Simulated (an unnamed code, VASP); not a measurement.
## Cross-check of AlCo between VASP and the unnamed code

One calculation is typed for both programs; each brings its own data sets. How far apart do they land? The cell is taken from a series of runs on this material, whose earlier steps may have relaxed, scaled, displaced or heated it; both programs get it as it stands.

Method: plane waves, with VASP 6.6.1 beside it; LDA, in the unnamed code.

### Step 1. The starting structure

It takes space group P4/mmm (No. 123, tetragonal). The conventional cell has a = 2.737 Å, b = 2.737 Å, c = 2.855 Å, α = 90.00°, β = 90.00°, γ = 90.00°. Nearest to Al lie 8 Co at 2.41 Å. Nearest to Co lie 8 Al at 2.41 Å. Farther neighbours are not listed.

Coordinates:

```cif
data_structure
_symmetry_space_group_name_H-M 'P4/mmm'
_symmetry_Int_Tables_number 123
_cell_length_a 2.7375
_cell_length_b 2.7375
_cell_length_c 2.8554
_cell_angle_alpha 90.000
_cell_angle_beta 90.000
_cell_angle_gamma 90.000
_cell_volume 21.40
loop_
_atom_site_label
_atom_site_type_symbol
_atom_site_symmetry_multiplicity
_atom_site_Wyckoff_symbol
_atom_site_fract_x
_atom_site_fract_y
_atom_site_fract_z
_atom_site_occupancy
Al1 Al 1 a 0.00000 0.00000 0.00000 1
Co1 Co 1 d 0.50000 0.50000 0.50000 1
```

### Step 2. VASP: zone-centre phonons, LDA

Second derivatives magnify differences that forces hide, and they need a tight electronic threshold.

Lines of VASP's logs that name or quote its potential files are left out.

Input file INCAR:

```
SYSTEM = AlCo
PREC = Accurate
ENCUT = 600
EDIFF = 1E-08
NELM = 120
ISMEAR = 1
SIGMA = 0.2
LREAL = .FALSE.
ALGO = Normal
GGA = PW92
NBANDS = 12
LASPH = .TRUE.
LORBIT = 11
LWAVE = .FALSE.
LCHARG = .FALSE.
ISIF = 2
IBRION = 8
GGA_COMPAT = .FALSE.
KPAR = 2
```

Input file POSCAR:

```
AlCo
1.0
    2.7374675097      0.0000000000      0.0000000000
    0.0000000000      2.7374675097      0.0000000000
    0.0000000000      0.0000000000      2.8553509168
Al Co
1 1
Direct
    0.0000000000      0.0000000000      0.0000000000
    0.5000000000      0.5000000000      0.5000000000
```

Input file KPOINTS:

```
Automatic mesh
0
Gamma
16 16 16
0 0 0
```

The projector-augmented-wave data sets are Al and Co (LDA family, release 64).

Started as:

```bash
$ mpirun -np 2 vasp_std
```

Numbers of over 12 decimals in the logs are rounded to 6 here.

Log:

```text
[banner, memory and clock lines left out]
running    2 mpi-ranks, on    1 nodes
 distrk:  each k-point on    1 cores,    2 groups
 distr:  one band on    1 cores,    1 groups

 POSCAR found type information on POSCAR AlCo
 POSCAR found :  2 types and       2 ions
|                                                                             |
|               ----> ADVICE to this user running VASP <----                  |
|                                                                             |
|     You enforced a specific xc type in the INCAR file but a different       |
|     [... a line on the potential file left out ...]
|     I HOPE YOU KNOW WHAT YOU ARE DOING!                                     |
|                                                                             |

 LDA part: xc-table for (Slater(with rela. corr.)+PW92), standard interpolation
 POSCAR, INCAR and KPOINTS ok, starting setup
 FFT: planning ... GRIDC
 FFT: planning ... GRID_SOFT
 FFT: planning ... GRID
 WAVECAR not read
 entering main loop
       N       E                     dE             d eps       ncg     rms          rms(c)
DAV:   1     0.399036881674E+02    0.39904E+02   -0.59429E+03  9792   0.122E+03
DAV:   2    -0.135254430329E+02   -0.53429E+02   -0.49365E+02  9964   0.195E+02
DAV:   3    -0.153040867825E+02   -0.17786E+01   -0.17575E+01 11708   0.420E+01
DAV:   4    -0.153301486927E+02   -0.26062E-01   -0.26050E-01 10904   0.455E+00
DAV:   5    -0.153309257365E+02   -0.77704E-03   -0.77702E-03 11812   0.867E-01    0.129E+01
DAV:   6    -0.173803299831E+02   -0.20494E+01   -0.53527E+01 10872   0.104E+02    0.158E+01
DAV:   7    -0.137391414935E+02    0.36412E+01   -0.25055E+01 10936   0.665E+01    0.202E+00
DAV:   8    -0.136970024661E+02    0.42139E-01   -0.18092E-01 10656   0.352E+00    0.110E+00
DAV:   9    -0.136827022379E+02    0.14300E-01   -0.20664E-02 13504   0.184E+00    0.282E-01
DAV:  10    -0.136822470460E+02    0.45519E-03   -0.36271E-04 11024   0.160E-01    0.139E-01
DAV:  11    -0.136822290114E+02    0.18035E-04   -0.18113E-05 12144   0.423E-02    0.105E-02
DAV:  12    -0.136822279308E+02    0.10806E-05   -0.19498E-06 12272   0.152E-02    0.609E-03
DAV:  13    -0.136822279027E+02    0.28104E-07   -0.10348E-07 11260   0.385E-03    0.205E-03
DAV:  14    -0.136822278999E+02    0.28027E-08   -0.61816E-09  6648   0.101E-03
   1 F= -.13682228E+02 E0= -.13681903E+02  d E =-.975910E-03
 Linear response reoptimize wavefunctions to high precision
DAV:   1    -0.136822278997E+02    0.21612E-09   -0.11167E-09  7628   0.369E-04
DAV:   2    -0.136822278998E+02   -0.32855E-10   -0.23627E-10  5624   0.197E-04
 Linear response DOF=           4
 Linear response progress:
  Degree of freedom:   1/  4
       N       E                     dE             d eps       ncg     rms          rms(c)
RMM:   1    -0.588052903776E-02   -0.58805E-02   -0.63642E-06 38282   0.630E-01
RMM:   2    -0.555579056138E-02    0.32474E-03   -0.86856E-05 25804   0.224E-01    0.602E-02
RMM:   3    -0.553939877897E-02    0.16392E-04   -0.10678E-04 28343   0.825E-02    0.299E-02
RMM:   4    -0.561140236872E-02   -0.72004E-04   -0.44996E-05 28327   0.501E-02    0.566E-03
RMM:   5    -0.561656508202E-02   -0.51627E-05   -0.32009E-06 29187   0.124E-02    0.231E-03
RMM:   6    -0.561795967124E-02   -0.13946E-05   -0.13038E-07 28630   0.315E-03    0.848E-04
RMM:   7    -0.561806597362E-02   -0.10630E-06   -0.17336E-08 27018   0.162E-03    0.521E-04
RMM:   8    -0.561818186714E-02   -0.11589E-06   -0.52567E-09 31382   0.493E-04    0.281E-04
RMM:   9    -0.561832321350E-02   -0.14135E-06   -0.40171E-10 31265   0.151E-04    0.121E-05
RMM:  10    -0.561830984491E-02    0.13369E-07   -0.18457E-10 31486   0.481E-05    0.161E-05
RMM:  11    -0.561831241700E-02   -0.25721E-08   -0.10326E-10 31389   0.145E-05    0.880E-07
 first order change of Fermi-energy  -0.22835E-05
 force on displaced ion       1 direction 1 :  -8.656   0.000   0.000
 Linear response progress:
  Degree of freedom:   2/  4
       N       E                     dE             d eps       ncg     rms          rms(c)
RMM:   1    -0.668697074830E-02   -0.66870E-02    0.35348E-03 21117   0.712E-01
RMM:   2    -0.633671956573E-02    0.35025E-03   -0.72186E-06 14050   0.278E-01    0.688E-02
RMM:   3    -0.630910184179E-02    0.27618E-04   -0.19256E-04 15701   0.109E-01    0.323E-02
RMM:   4    -0.638784122594E-02   -0.78739E-04   -0.59073E-05 15707   0.577E-02    0.667E-03
RMM:   5    -0.639402551230E-02   -0.61843E-05   -0.38744E-06 16049   0.142E-02    0.305E-03
RMM:   6    -0.639578696162E-02   -0.17614E-05   -0.25340E-07 14599   0.543E-03    0.175E-03
RMM:   7    -0.639608694770E-02   -0.29999E-06   -0.49301E-08 14303   0.315E-03    0.523E-04
RMM:   8    -0.639595938978E-02    0.12756E-06   -0.96340E-09 17158   0.834E-04    0.334E-04
RMM:   9    -0.639617320449E-02   -0.21381E-06   -0.81559E-10 17288   0.211E-04    0.332E-05
RMM:  10    -0.639617326140E-02   -0.56915E-10   -0.24315E-10 17496   0.602E-05    0.223E-05
 first order change of Fermi-energy  -0.42897E-04
 force on displaced ion       1 direction 3 :  -0.000   0.000  -8.895
 Linear response progress:
  Degree of freedom:   3/  4
       N       E                     dE             d eps       ncg     rms          rms(c)
RMM:   1    -0.168989175850E+00   -0.16899E+00   -0.10325E-01 26030   0.263E+00
RMM:   2    -0.168890486248E+00    0.98690E-04   -0.29073E-03 26270   0.559E-01    0.165E-01
RMM:   3    -0.168806196822E+00    0.84289E-04   -0.19841E-04 27717   0.118E-01    0.989E-02
RMM:   4    -0.169147120013E+00   -0.34092E-03   -0.21171E-04 29365   0.109E-01    0.694E-03
RMM:   5    -0.169121086136E+00    0.26034E-04   -0.55539E-06 30224   0.241E-02    0.506E-03
RMM:   6    -0.169111508772E+00    0.95774E-05   -0.35002E-07 27415   0.691E-03    0.386E-03
RMM:   7    -0.169087484957E+00    0.24024E-04   -0.91702E-08 25785   0.417E-03    0.204E-04
RMM:   8    -0.169085169458E+00    0.23155E-05   -0.22397E-08 31690   0.122E-03    0.127E-04
RMM:   9    -0.169085642692E+00   -0.47323E-06   -0.44604E-09 32035   0.335E-04    0.521E-05
RMM:  10    -0.169085951827E+00   -0.30913E-06   -0.24543E-09 31983   0.129E-04    0.141E-05
RMM:  11    -0.169085877566E+00    0.74261E-07   -0.22371E-09 32112   0.514E-05    0.388E-06
RMM:  12    -0.169085876133E+00    0.14335E-08   -0.22727E-09 33507   0.287E-05    0.197E-06
 first order change of Fermi-energy   0.13120E-02
 force on displaced ion       2 direction 1 :  -8.662   0.000   0.000
 Linear response progress:
  Degree of freedom:   4/  4
       N       E                     dE             d eps       ncg     rms          rms(c)
RMM:   1    -0.171008836687E+00   -0.17101E+00   -0.10717E-01 14453   0.262E+00
RMM:   2    -0.170414528736E+00    0.59431E-03   -0.29018E-03 14528   0.572E-01    0.165E-01
RMM:   3    -0.170400423707E+00    0.14105E-04   -0.21704E-04 15313   0.119E-01    0.974E-02
RMM:   4    -0.170802418635E+00   -0.40199E-03   -0.17157E-04 16329   0.965E-02    0.862E-03
RMM:   5    -0.170786356628E+00    0.16062E-04   -0.66000E-06 16558   0.260E-02    0.651E-03
RMM:   6    -0.170780178105E+00    0.61785E-05   -0.84276E-07 14515   0.116E-02    0.343E-03
RMM:   7    -0.170760107575E+00    0.20071E-04   -0.22350E-07 16987   0.373E-03    0.528E-04
RMM:   8    -0.170756492642E+00    0.36149E-05   -0.13298E-08 17057   0.109E-03    0.136E-04
RMM:   9    -0.170756184627E+00    0.30801E-06   -0.72760E-09 17568   0.317E-04    0.358E-05
RMM:  10    -0.170756082827E+00    0.10180E-06   -0.44865E-09 17847   0.111E-04    0.153E-05
RMM:  11    -0.170756055041E+00    0.27786E-07   -0.48559E-09 17068   0.547E-05    0.134E-06
RMM:  12    -0.170756063886E+00   -0.88454E-08   -0.47935E-09 18330   0.303E-05    0.896E-07
 first order change of Fermi-energy   0.39795E-02
 force on displaced ion       2 direction 3 :  -0.000  -0.000  -8.896
 Linear response finished
```

Parts of OUTCAR (step 2):

```text
ion  position               nearest neighbor table
   1  0.000  0.000  0.000-   2 2.41   2 2.41   2 2.41   2 2.41   2 2.41   2 2.41   2 2.41   2 2.41

  LATTYP: Found a simple tetragonal cell.
 ALAT       =     2.7374675097
 C/A-ratio  =     1.0430629429

 Subroutine GETGRP returns: Found 16 space group operations
 (whereof 16 operations were pure point group operations)

The static configuration has the point symmetry D_4h.

 Found    405 irreducible k-points:

   k-points           NKPTS =    405   k-points in BZ     NKDIM =    405   number of bands    NBANDS=     12

   dimension x,y,z NGX =    24 NGY =   24 NGZ =   24
   dimension x,y,z NGXF=    48 NGYF=   48 NGZF=   48

   ENCUT  =  600.0 eV  44.10 Ry    6.64 a.u.   5.47  5.47  5.70*2*pi/ulx,y,z

   NELECT =      12.0000    total number of electrons

 k-points in reciprocal lattice and weights: Automatic mesh
   0.00000000  0.00000000  0.00000000       0.000
   0.06250000  0.00000000  0.00000000       0.001
   0.12500000  0.00000000  0.00000000       0.001
   0.18750000  0.00000000  0.00000000       0.001
   0.25000000  0.00000000  0.00000000       0.001
   0.31250000  0.00000000  0.00000000       0.001
   0.37500000  0.00000000  0.00000000       0.001
   0.43750000  0.00000000  0.00000000       0.001
   0.50000000  0.00000000  0.00000000       0.000
[...]
0.50000000  0.43750000  0.50000000       0.001
   0.50000000  0.50000000  0.50000000       0.000

 average (electrostatic) potential at core
       1 -66.3502       2 -76.7218

  Total        0.8881550      0.8881550      0.0231298      0.0000000      0.0000000      0.0000000
  in kB       66.5031014     66.5031014      1.7319063      0.0000000      0.0000000      0.0000000
  external PRESSURE =      44.9127031 kB  Pullay stress =       0.0000000 kB

  energy-cutoff  :      600.00
  volume of cell :       21.40
      direct lattice vectors                 reciprocal lattice vectors
     2.737467510  0.000000000  0.000000000     0.365301139  0.000000000  0.000000000
     0.000000000  2.737467510  0.000000000     0.000000000  0.365301139  0.000000000
     0.000000000  0.000000000  2.855350917     0.000000000  0.000000000  0.350219650

 POSITION                                       TOTAL-FORCE (eV/Angst)
 -----------------------------------------------------------------------------------
      0.00000      0.00000      0.00000         0.000000      0.000000      0.000000
      1.36873      1.36873      1.42768         0.000000      0.000000      0.000000
 -----------------------------------------------------------------------------------
    total drift:                                0.000000      0.000000     -0.000000

 Eigenvectors and eigenvalues of the dynamical matrix
 ----------------------------------------------------

   1 f  =   10.838338 THz    68.099287 2PiTHz  361.528045 cm-1    44.823745 meV
             X         Y         Z           dx          dy          dz
      0.000000  0.000000  0.000000    -0.000000   -0.000000   -0.828210
      1.368734  1.368734  1.427675     0.000000    0.000000    0.560417

   2 f  =   10.692659 THz    67.183956 2PiTHz  356.668702 cm-1    44.221263 meV
             X         Y         Z           dx          dy          dz
      0.000000  0.000000  0.000000     0.828139   -0.000000    0.000000
      1.368734  1.368734  1.427675    -0.560523    0.000000    0.000000

   3 f  =   10.692659 THz    67.183956 2PiTHz  356.668702 cm-1    44.221263 meV
             X         Y         Z           dx          dy          dz
      0.000000  0.000000  0.000000    -0.000000   -0.828139    0.000000
      1.368734  1.368734  1.427675     0.000000    0.560523   -0.000000

   4 f/i=    0.000243 THz     0.001526 2PiTHz    0.008104 cm-1     0.001005 meV
             X         Y         Z           dx          dy          dz
      0.000000  0.000000  0.000000    -0.000000   -0.000000    0.560417
      1.368734  1.368734  1.427675    -0.000000   -0.000000    0.828210

   5 f/i=    0.001604 THz     0.010076 2PiTHz    0.053493 cm-1     0.006632 meV
             X         Y         Z           dx          dy          dz
      0.000000  0.000000  0.000000    -0.469093   -0.306818   -0.000000
      1.368734  1.368734  1.427675    -0.693058   -0.453305   -0.000000

   6 f/i=    0.001604 THz     0.010076 2PiTHz    0.053493 cm-1     0.006632 meV
             X         Y         Z           dx          dy          dz
      0.000000  0.000000  0.000000    -0.306818    0.469093    0.000000
      1.368734  1.368734  1.427675    -0.453305    0.693058    0.000000

 ELASTIC MODULI CONTR FROM IONIC RELAXATION (kBar)
 Direction    XX          YY          ZZ          XY          YZ          ZX
 --------------------------------------------------------------------------------
 XX           0.0000      0.0000      0.0000      0.0000      0.0000      0.0000
 YY           0.0000      0.0000      0.0000      0.0000      0.0000      0.0000
 ZZ           0.0000      0.0000      0.0000      0.0000      0.0000      0.0000
 XY           0.0000      0.0000      0.0000      0.0000      0.0000      0.0000
 YZ           0.0000      0.0000      0.0000      0.0000      0.0000      0.0000
 ZX           0.0000      0.0000      0.0000      0.0000      0.0000      0.0000
 --------------------------------------------------------------------------------
```

This run has no spin polarisation, so a moment on Co, if there is one, isn't seen.

[end of part 1 of 2]

[Lines on the potential files, build, host, timing and source positions are cut from VASP's logs without a mark.]

[Logs are printed without paths, hosts, clocks, repeated set-up lines and the standing remarks that a program may print on its own settings, such as how far it seeks lower states.]

[Hosts, paths, dates, database ids (printed as entryN), source tags and the programs' standing remarks are cut or masked in the printed files.]

[VASP runs that did not converge can be left out without a line of their own.]
